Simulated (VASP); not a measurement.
# Co2Ge (P6_3/mmc) in VASP: a series of runs

The runs below take Co2Ge through single point, relaxation of cell and atoms, with PBEsol.

Everything below comes from runs of VASP 6.6.1. Logs are shortened: lines on timing, memory, paths and dates and some standing lists are left out, and cuts for length are marked.

**1. The cell of the first run**

Symmetry: P6_3/mmc, No. 194, hexagonal system. The conventional cell has a = 3.947 Å, b = 3.947 Å, c = 4.932 Å, α = 90.00°, β = 90.00°, γ = 120.00°. Co (site symmetry -6m2) has 5 Ge at 2.28 to 2.47 Å and 6 Co at 2.59 Å within 3.0 Å. Co (site symmetry -3m) has 8 Co at 2.47 to 2.59 Å and 6 Ge at 2.59 Å within 3.3 Å. Within 3.0 Å of Ge (site symmetry -6m2) lie 11 Co at 2.28 to 2.59 Å.

**2. Single point, PBEsol**

INCAR

```
SYSTEM = Co2Ge
  PREC = Accurate
  ENCUT = 520
  EDIFF = 1E-6
  ISMEAR = 0
  SIGMA = 0.1
  LREAL = .FALSE.
  LASPH = .TRUE.
  NELM = 60
  ALGO = Fast
  ISIF = 2
  LWAVE = .FALSE.
  LCHARG = .TRUE.
  GGA = PS
  LELF = .TRUE.
  LVHAR = .TRUE.
  NBANDS = 41
```

KPOINTS

```
Automatic mesh
0
G
  12 12 8
  0 0 0
```

POSCAR

```
Co2Ge
1.0
    3.9474182882      0.0000000000      0.0000000000
   -1.9737091441      3.4185645169      0.0000000000
    0.0000000000      0.0000000000      4.9315108722
Co Ge
4 2
Direct
    0.6666666667      0.3333333333      0.2500000000
    0.0000000000      0.0000000000      0.5000000000
    0.0000000000      0.0000000000      0.0000000000
    0.3333333333      0.6666666667      0.7500000000
    0.3333333333      0.6666666667      0.2500000000
    0.6666666667      0.3333333333      0.7500000000
```

Potentials or basis: VASP PAW PBE potentials, release 64 (Co, Ge_d).

The run is started by

```console
> cat potpaw_PBE.64/Co/POTCAR potpaw_PBE.64/Ge_d/POTCAR > POTCAR
> mpirun -np 1 vasp_std > vasp.out
```

OUTCAR:

```text
SYSTEM = Co2Ge
   PREC = Accurate
   ENCUT = 520
   EDIFF = 1E-6
   ISMEAR = 0
   LREAL = .FALSE.
   LASPH = .TRUE.
   NELM = 60
   ISIF = 2
   GGA = PS

 ion  position               nearest neighbor table
   1  0.667  0.333  0.250-   5 2.28   5 2.28   5 2.28   6 2.47   6 2.47   2 2.59   3 2.59   2 2.59
                             3 2.59   2 2.59   3 2.59
   2  0.000  0.000  0.500-   3 2.47   3 2.47   4 2.59   5 2.59   6 2.59   1 2.59   4 2.59   5 2.59
                             1 2.59   6 2.59   1 2.59   6 2.59   4 2.59   5 2.59
   3  0.000  0.000  0.000-   2 2.47   2 2.47   4 2.59   5 2.59   6 2.59   1 2.59   4 2.59   5 2.59
                             1 2.59   6 2.59   1 2.59   6 2.59   4 2.59   5 2.59
   4  0.333  0.667  0.750-   6 2.28   6 2.28   6 2.28   5 2.47   5 2.47   2 2.59   3 2.59   3 2.59
                             2 2.59   3 2.59   2 2.59
   5  0.333  0.667  0.250-   1 2.28   1 2.28   1 2.28   4 2.47   4 2.47   3 2.59   2 2.59   3 2.59
                             2 2.59   3 2.59   2 2.59
   6  0.667  0.333  0.750-   4 2.28   4 2.28   4 2.28   1 2.47   1 2.47   3 2.59   2 2.59   2 2.59
                             3 2.59   2 2.59   3 2.59

  LATTYP: Found a hexagonal cell.
 ALAT       =     3.9474182882
 C/A-ratio  =     1.2493003052

  Lattice vectors:

 A1 = (   3.9474182882,   0.0000000000,   0.0000000000)
 A2 = (  -1.9737091441,   3.4185645169,   0.0000000000)
 A3 = (   0.0000000000,   0.0000000000,   4.9315108722)

Analysis of symmetry for initial positions (statically):
=====================================================================
 Subroutine PRICEL returns:
 Original cell was already a primitive cell.

 Routine SETGRP: Setting up the symmetry group for a
 hexagonal supercell.

 Subroutine GETGRP returns: Found 24 space group operations
 (whereof 12 operations were pure point group operations)
 out of a pool of 24 trial point group operations.

The static configuration has the point symmetry D_3d.
 The point group associated with its full space group is D_6h.

Analysis of symmetry for dynamics (positions and initial velocities):
=====================================================================
 Subroutine PRICEL returns:
 Original cell was already a primitive cell.

 Routine SETGRP: Setting up the symmetry group for a
 hexagonal supercell.

 Subroutine GETGRP returns: Found 24 space group operations
 (whereof 12 operations were pure point group operations)
 out of a pool of 24 trial point group operations.

The dynamic configuration has the point symmetry D_3d.
 The point group associated with its full space group is D_6h.

 Subroutine INISYM returns: Found 24 space group operations
 (whereof 12 operations are pure point group operations),
 and found     1 'primitive' translations

----------------------------------------------------------------------------------------

                                     Primitive cell

  volume of cell :      66.5483

  direct lattice vectors                    reciprocal lattice vectors
     3.947418288  0.000000000  0.000000000     0.253330133  0.146260220  0.000000000
    -1.973709144  3.418564517  0.000000000     0.000000000  0.292520441  0.000000000
     0.000000000  0.000000000  4.931510872     0.000000000  0.000000000  0.202777612

  length of vectors
     3.947418288  3.947418288  4.931510872     0.292520441  0.292520441  0.202777612

  position of ions in fractional coordinates (direct lattice)
     0.666666667  0.333333333  0.250000000
     0.000000000  0.000000000  0.500000000
     0.000000000  0.000000000  0.000000000
     0.333333333  0.666666667  0.750000000
     0.333333333  0.666666667  0.250000000
     0.666666667  0.333333333  0.750000000

  ion indices of the primitive-cell ions
   primitive index   ion index
                 1           1
                 2           2
                 3           3
                 4           4
                 5           5
                 6           6

----------------------------------------------------------------------------------------

 KPOINTS: Automatic mesh

Automatic generation of k-mesh.
 Grid dimensions read from file:
 generate k-points for:   12   12    8

 Generating k-lattice:

  Cartesian coordinates                     Fractional coordinates (reciprocal lattice)
     0.021110844  0.012188352  0.000000000     0.083333333  0.000000000  0.000000000
     0.000000000  0.024376703  0.000000000     0.000000000  0.083333333  0.000000000
     0.000000000  0.000000000  0.025347202     0.000000000  0.000000000  0.125000000

  Length of vectors
     0.024376703  0.024376703  0.025347202

  Shift w.r.t. Gamma in fractional coordinates (k-lattice)
     0.000000000  0.000000000  0.000000000

 Subroutine IBZKPT returns following result:
 ===========================================

 Found     95 irreducible k-points:

 Following reciprocal coordinates:
            Coordinates               Weight
  0.000000  0.000000  0.000000      1.000000
  0.083333 -0.000000  0.000000      6.000000
  0.166667 -0.000000  0.000000      6.000000
  0.250000 -0.000000  0.000000      6.000000
  0.333333 -0.000000  0.000000      6.000000
  0.416667 -0.000000  0.000000      6.000000
[... 16 lines left out ...]
  0.250000 -0.000000  0.125000     12.000000
  0.333333 -0.000000  0.125000     12.000000
 [... further k-points ...]
   k-points           NKPTS =     95   k-points in BZ     NKDIM =     95   number of bands    NBANDS=     41
   number of dos      NEDOS =    301   number of ions     NIONS =      6
   total plane-waves  NPLWV =  36000
   dimension x,y,z NGX =    30 NGY =   30 NGZ =   40
   dimension x,y,z NGXF=    60 NGYF=   60 NGZF=   80
   ions per type =               4   2
   NGX,Y,Z   is equivalent  to a cutoff of  12.63, 12.63, 13.48 a.u.
   NGXF,Y,Z  is equivalent  to a cutoff of  25.27, 25.27, 26.97 a.u.
 SYSTEM =  Co2Ge
   PREC   = accura    normal or accurate (medium, high low for compatibility)
   ISTART =      0    job   : 0-new  1-cont  2-samecut
   ICHARG =      2    charge: 1-file 2-atom 10-const
   ISPIN  =      1    spin polarized calculation?
   LNONCOLLINEAR =      F non collinear calculations
   LSORBIT =      F    spin-orbit coupling
   LASPH  =      T    aspherical Exc in radial PAW
   ENCUT  =  520.0 eV  38.22 Ry    6.18 a.u.   7.34  7.34  9.17*2*pi/ulx,y,z
   NELM   =     60;   NELMIN=  2; NELMDL= -5     # of ELM steps
   EDIFF  = 0.1E-05   stopping-criterion for ELM
   LREAL  =      F    real-space projection
   EDIFFG = 0.1E-04   stopping-criterion for IOM
   NSW    =      0    number of steps for IOM
   IBRION =     -1    ionic relax: 0-MD 1-quasi-New 2-CG
   NFREE  =      0    steps in history (QN), initial steepest desc. (CG)
   ISIF   =      2    stress and relaxation
   ISYM   =      2    0-nonsym 1-usesym 2-fastsym
   POTIM  = 0.5000    time-step for ionic-motion
   TEBEG  =    0.0;   TEEND  =   0.0 temperature during run
   PSTRESS=    0.0 pullay stress
   NELECT =      64.0000    total number of electrons
   NUPDOWN=      -1.0000    fix difference up-down
   EMIN   =  10.00;   EMAX   =-10.00  energy-range for DOS
   EFERMI =   0.00;   METHOD = LEGACY
   ISMEAR =     0;   SIGMA  =   0.10  broadening in eV -4-tet -1-fermi 0-gaus
   EFERMI_NEDOS =   21; number of points for ismear=-14 and -15
   IALGO  =     68    algorithm
   IMIX   =      4    mixing-type and parameters
     AMIX     =   0.40;   BMIX     =  1.00
     AMIX_MAG =   1.60;   BMIX_MAG =  1.00
  volume/ion in A,a.u.               =      11.09        74.85
  Fermi-wavevector in a.u.,A,eV,Ry     =   1.615930  3.053665 35.527933  2.611229
  Thomas-Fermi vector in A             =   2.710598
   LORBIT       =      0    0 simple, 1 ext, 2 COOP (PROOUT), +10 PAW based schemes
   GGA     = PS    functional components
   LHFCALC =     F    Hartree Fock is set to
   AEXX    =    0.0000 exact exchange contribution
   IVDW    =     0    specifies the selected vdW correction
   LEPSILON=     F    determine dielectric tensor
   LRPA    =     F    only Hartree local field effects (RPA)
 non-spin polarized calculation
 RMM-DIIS sequential band-by-band and
 Gauss-broadening in eV      SIGMA  =   0.10
  energy-cutoff  :      520.00
  volume of cell :       66.55
 maximum number of plane-waves:      1825
 NGX is ok and might be reduce to    30
   NGX = 15   NGY = 15   NGZ = 19

 number of electron      64.0000030 magnetization

 Free energy of the ion-electron system (eV)
  ---------------------------------------------------
  ext. energy  EPLUGINS =         0.00000000
  ---------------------------------------------------
  free energy    TOTEN  =       -41.83619654 eV

  energy without entropy =      -41.80534546  energy(sigma->0) =      -41.82077100

 E-fermi :  10.8281     XC(G=0): -13.7603

 val. band max:       10.8213372097   @ k =   0.3333   0.2500   0.5000
 cond. band min:      10.8312257908   @ k =   0.4167  -0.0000   0.1250
 fundamental gap:      0.0098885811
 Fermi energy:        10.8280652713

 k-point     1 :       0.0000    0.0000    0.0000
  band No.  band energies     occupation
      1     -13.5450      2.00000
      2     -13.5362      2.00000
      3     -13.5126      2.00000
      4     -13.5126      2.00000
      5     -13.4744      2.00000
      6     -13.4744      2.00000
[... 33 lines left out ...]
     40      16.0967      0.00000
     41      16.0989      0.00000

 k-point     2 :       0.0833   -0.0000    0.0000
  band No.  band energies     occupation
      1     -13.5446      2.00000
      2     -13.5359      2.00000
      3     -13.5129      2.00000
      4     -13.5121      2.00000
      5     -13.4753      2.00000
      6     -13.4748      2.00000
[... 33 lines left out ...]
     40      16.1357      0.00000
     41      16.4734      0.00000

 k-point     3 :       0.1667   -0.0000    0.0000
  band No.  band energies     occupation
      1     -13.5436      2.00000
      2     -13.5352      2.00000
      3     -13.5139      2.00000
      4     -13.5108      2.00000
      5     -13.4776      2.00000
      6     -13.4752      2.00000
[... 875 lines left out ...]
      2     -13.5339      2.00000
      3     -13.5137      2.00000
      4     -13.5086      2.00000
      5     -13.4810      2.00000
      6     -13.4794      2.00000
[... 33 lines left out ...]
     40      16.7251      0.00000
     41      18.6132      0.00000

 k-point    24 :       0.3333   -0.0000    0.1250
  band No.  band energies     occupation
      1     -13.5395      2.00000
      2     -13.5333      2.00000
      3     -13.5147      2.00000
      4     -13.5076      2.00000
      5     -13.4829      2.00000
      6     -13.4813      2.00000
[... 33 lines left out ...]
     40      16.7665      0.00000
     41      19.0723      0.00000

 [... further k-points ...]

------------------------ aborting loop because EDIFF is reached ----------------------------------------

  FORCE on cell =-STRESS in cart. coord.  units (eV):
  Direction    XX          YY          ZZ          XY          YZ          ZX
  --------------------------------------------------------------------------------------
  -------------------------------------------------------------------------------------
  Total        0.0627946      0.0627946     -0.0059112      0.0000000     -0.0000000     -0.0000000
  in kB        1.5118063      1.5118063     -0.1423150      0.0000000     -0.0000000     -0.0000000
  external PRESSURE =       0.9604326 kB  Pullay stress =       0.0000000 kB

 VOLUME and BASIS-vectors are now :
 -----------------------------------------------------------------------------
  energy-cutoff  :      520.00
  volume of cell :       66.55
      direct lattice vectors                 reciprocal lattice vectors
     3.947418288  0.000000000  0.000000000     0.253330133  0.146260220  0.000000000
    -1.973709144  3.418564517  0.000000000     0.000000000  0.292520441  0.000000000
     0.000000000  0.000000000  4.931510872     0.000000000  0.000000000  0.202777612

 POSITION                                       TOTAL-FORCE (eV/Angst)
 -----------------------------------------------------------------------------------
      1.97371      1.13952      1.23288         0.000000      0.000000      0.000000
      0.00000      0.00000      2.46576        -0.000000      0.000000      0.000000
      0.00000      0.00000      0.00000        -0.000000      0.000000      0.000000
     -0.00000      2.27904      3.69863        -0.000000     -0.000000     -0.000000
     -0.00000      2.27904      1.23288        -0.000000      0.000000      0.000000
      1.97371      1.13952      3.69863         0.000000     -0.000000      0.000000
 -----------------------------------------------------------------------------------
    total drift:                               -0.000000     -0.000000      0.000000

  FREE ENERGIE OF THE ION-ELECTRON SYSTEM (eV)
  ---------------------------------------------------
  free  energy   TOTEN  =       -41.8361965445 eV

  energy  without entropy=      -41.8053454574  energy(sigma->0) =      -41.82077100
```

Run time: 2.8 min. Hardware: 1 thread of Intel Xeon 6975P-C (Granite Rapids), shared host; peak memory 0.33 GiB.

What came out:

| Quantity | Value |
| --- | --- |
| Free energy | -41.8362 eV |
| Pressure | 0.1 GPa |
| Band gap on the k mesh | zero (bands 32 and 33 overlap by 0.66 eV) |

Caveat: the PAW data sets were made with another functional, which shifts forces and pressure a little; the run has no spin polarisation. Spin polarisation is off, so any magnetic state and its effect on volume and gap are missing.

**3. Relaxation of cell and atoms, PBEsol**

INCAR

```
PREC = Accurate
ENCUT = 600
EDIFF = 1E-6
ISMEAR = 0
SIGMA = 0.1
LREAL = F
LASPH = T
NELM = 60
ALGO = Fast
ISIF = 3
LWAVE = F
LCHARG = F
GGA = PS
IBRION = 2
NSW = 100
EDIFFG = -0.005
```

KPOINTS

```
regular mesh
0
Gamma
  12 12 8
```

POSCAR: that of step 2 with these lines changed.

```diff
@@ -2,5 +2,5 @@
 1.0
-    3.9474182882      0.0000000000      0.0000000000
-   -1.9737091441      3.4185645169      0.0000000000
-    0.0000000000      0.0000000000      4.9315108722
+    3.9455929514      0.0000000000      0.0000000000
+   -1.9727964757      3.4169837289      0.0000000000
+    0.0000000000      0.0000000000      4.9309416468
 Co Ge
```

Potentials or basis: VASP PAW PBE potentials, release 64 (Co, Ge_d).

The run is started by

```console
> cat potpaw_PBE.64/Co/POTCAR potpaw_PBE.64/Ge_d/POTCAR > POTCAR
> mpirun -np 1 vasp_std > vasp.out
```

Run time: 8.5 min. Hardware: 1 thread of Intel Xeon 6975P-C (Granite Rapids), shared host; peak memory 0.38 GiB.

It converged, with:

- Free energy: -41.8359 eV
- Relaxed volume: 11.09 Å³/atom
- Relaxed cell: a = 3.948 Å, b = 3.948 Å, c = 4.931 Å, α = 90.00°, β = 90.00°, γ = 120.00°
- Space group after relaxing (to 0.1 Å): P6_3/mmc (No. 194)
- Energy gained by relaxing: 0.0 meV/atom
- Ionic steps: 7
- Pressure after relaxing: 0.0 GPa
- Band gap on the k mesh: zero (bands 32 and 33 overlap by 0.66 eV)

Stress tensor (GPa, compression positive):
```
 0.06  0.00  0.00
 0.00  0.06  0.00
 0.00  0.00 -0.03
```

Final structure:
```
CELL_PARAMETERS angstrom
3.94772 0.00000 0.00000
-1.97386 3.41882 0.00000
0.00000 0.00000 4.93092
ATOMIC_POSITIONS crystal
Co 0.66667 0.33333 0.25000
Co 0.00000 0.00000 0.50000
Co 0.00000 0.00000 0.00000
Co 0.33333 0.66667 0.75000
Ge 0.33333 0.66667 0.25000
Ge 0.66667 0.33333 0.75000
```

Levels at points of the mesh, in eV from the Fermi level:
```csv
k point,band 28,band 29,band 30,band 31,band 32,band 33,band 34,band 35,band 36,band 37
"(0.00, 0.00, 0.00)",-0.38,-0.38,-0.14,0.31,0.31,1.03,3.03,3.58,3.75,3.82
"(0.50, 0.00, 0.00)",-0.62,-0.60,-0.49,-0.46,-0.32,-0.16,0.23,0.34,1.78,2.70
"(0.00, 0.00, 0.50)",-0.51,-0.30,-0.30,-0.30,-0.30,2.30,2.30,4.21,4.21,4.21
"(0.50, 0.00, 0.50)",-0.80,-0.75,-0.75,-0.38,-0.38,0.02,0.02,1.85,1.85,3.60
```

Caveat: the PAW data sets were made with another functional, which shifts forces and pressure a little; the run has no spin polarisation. Spin polarisation is off, so any magnetic state and its effect on volume and gap are missing.
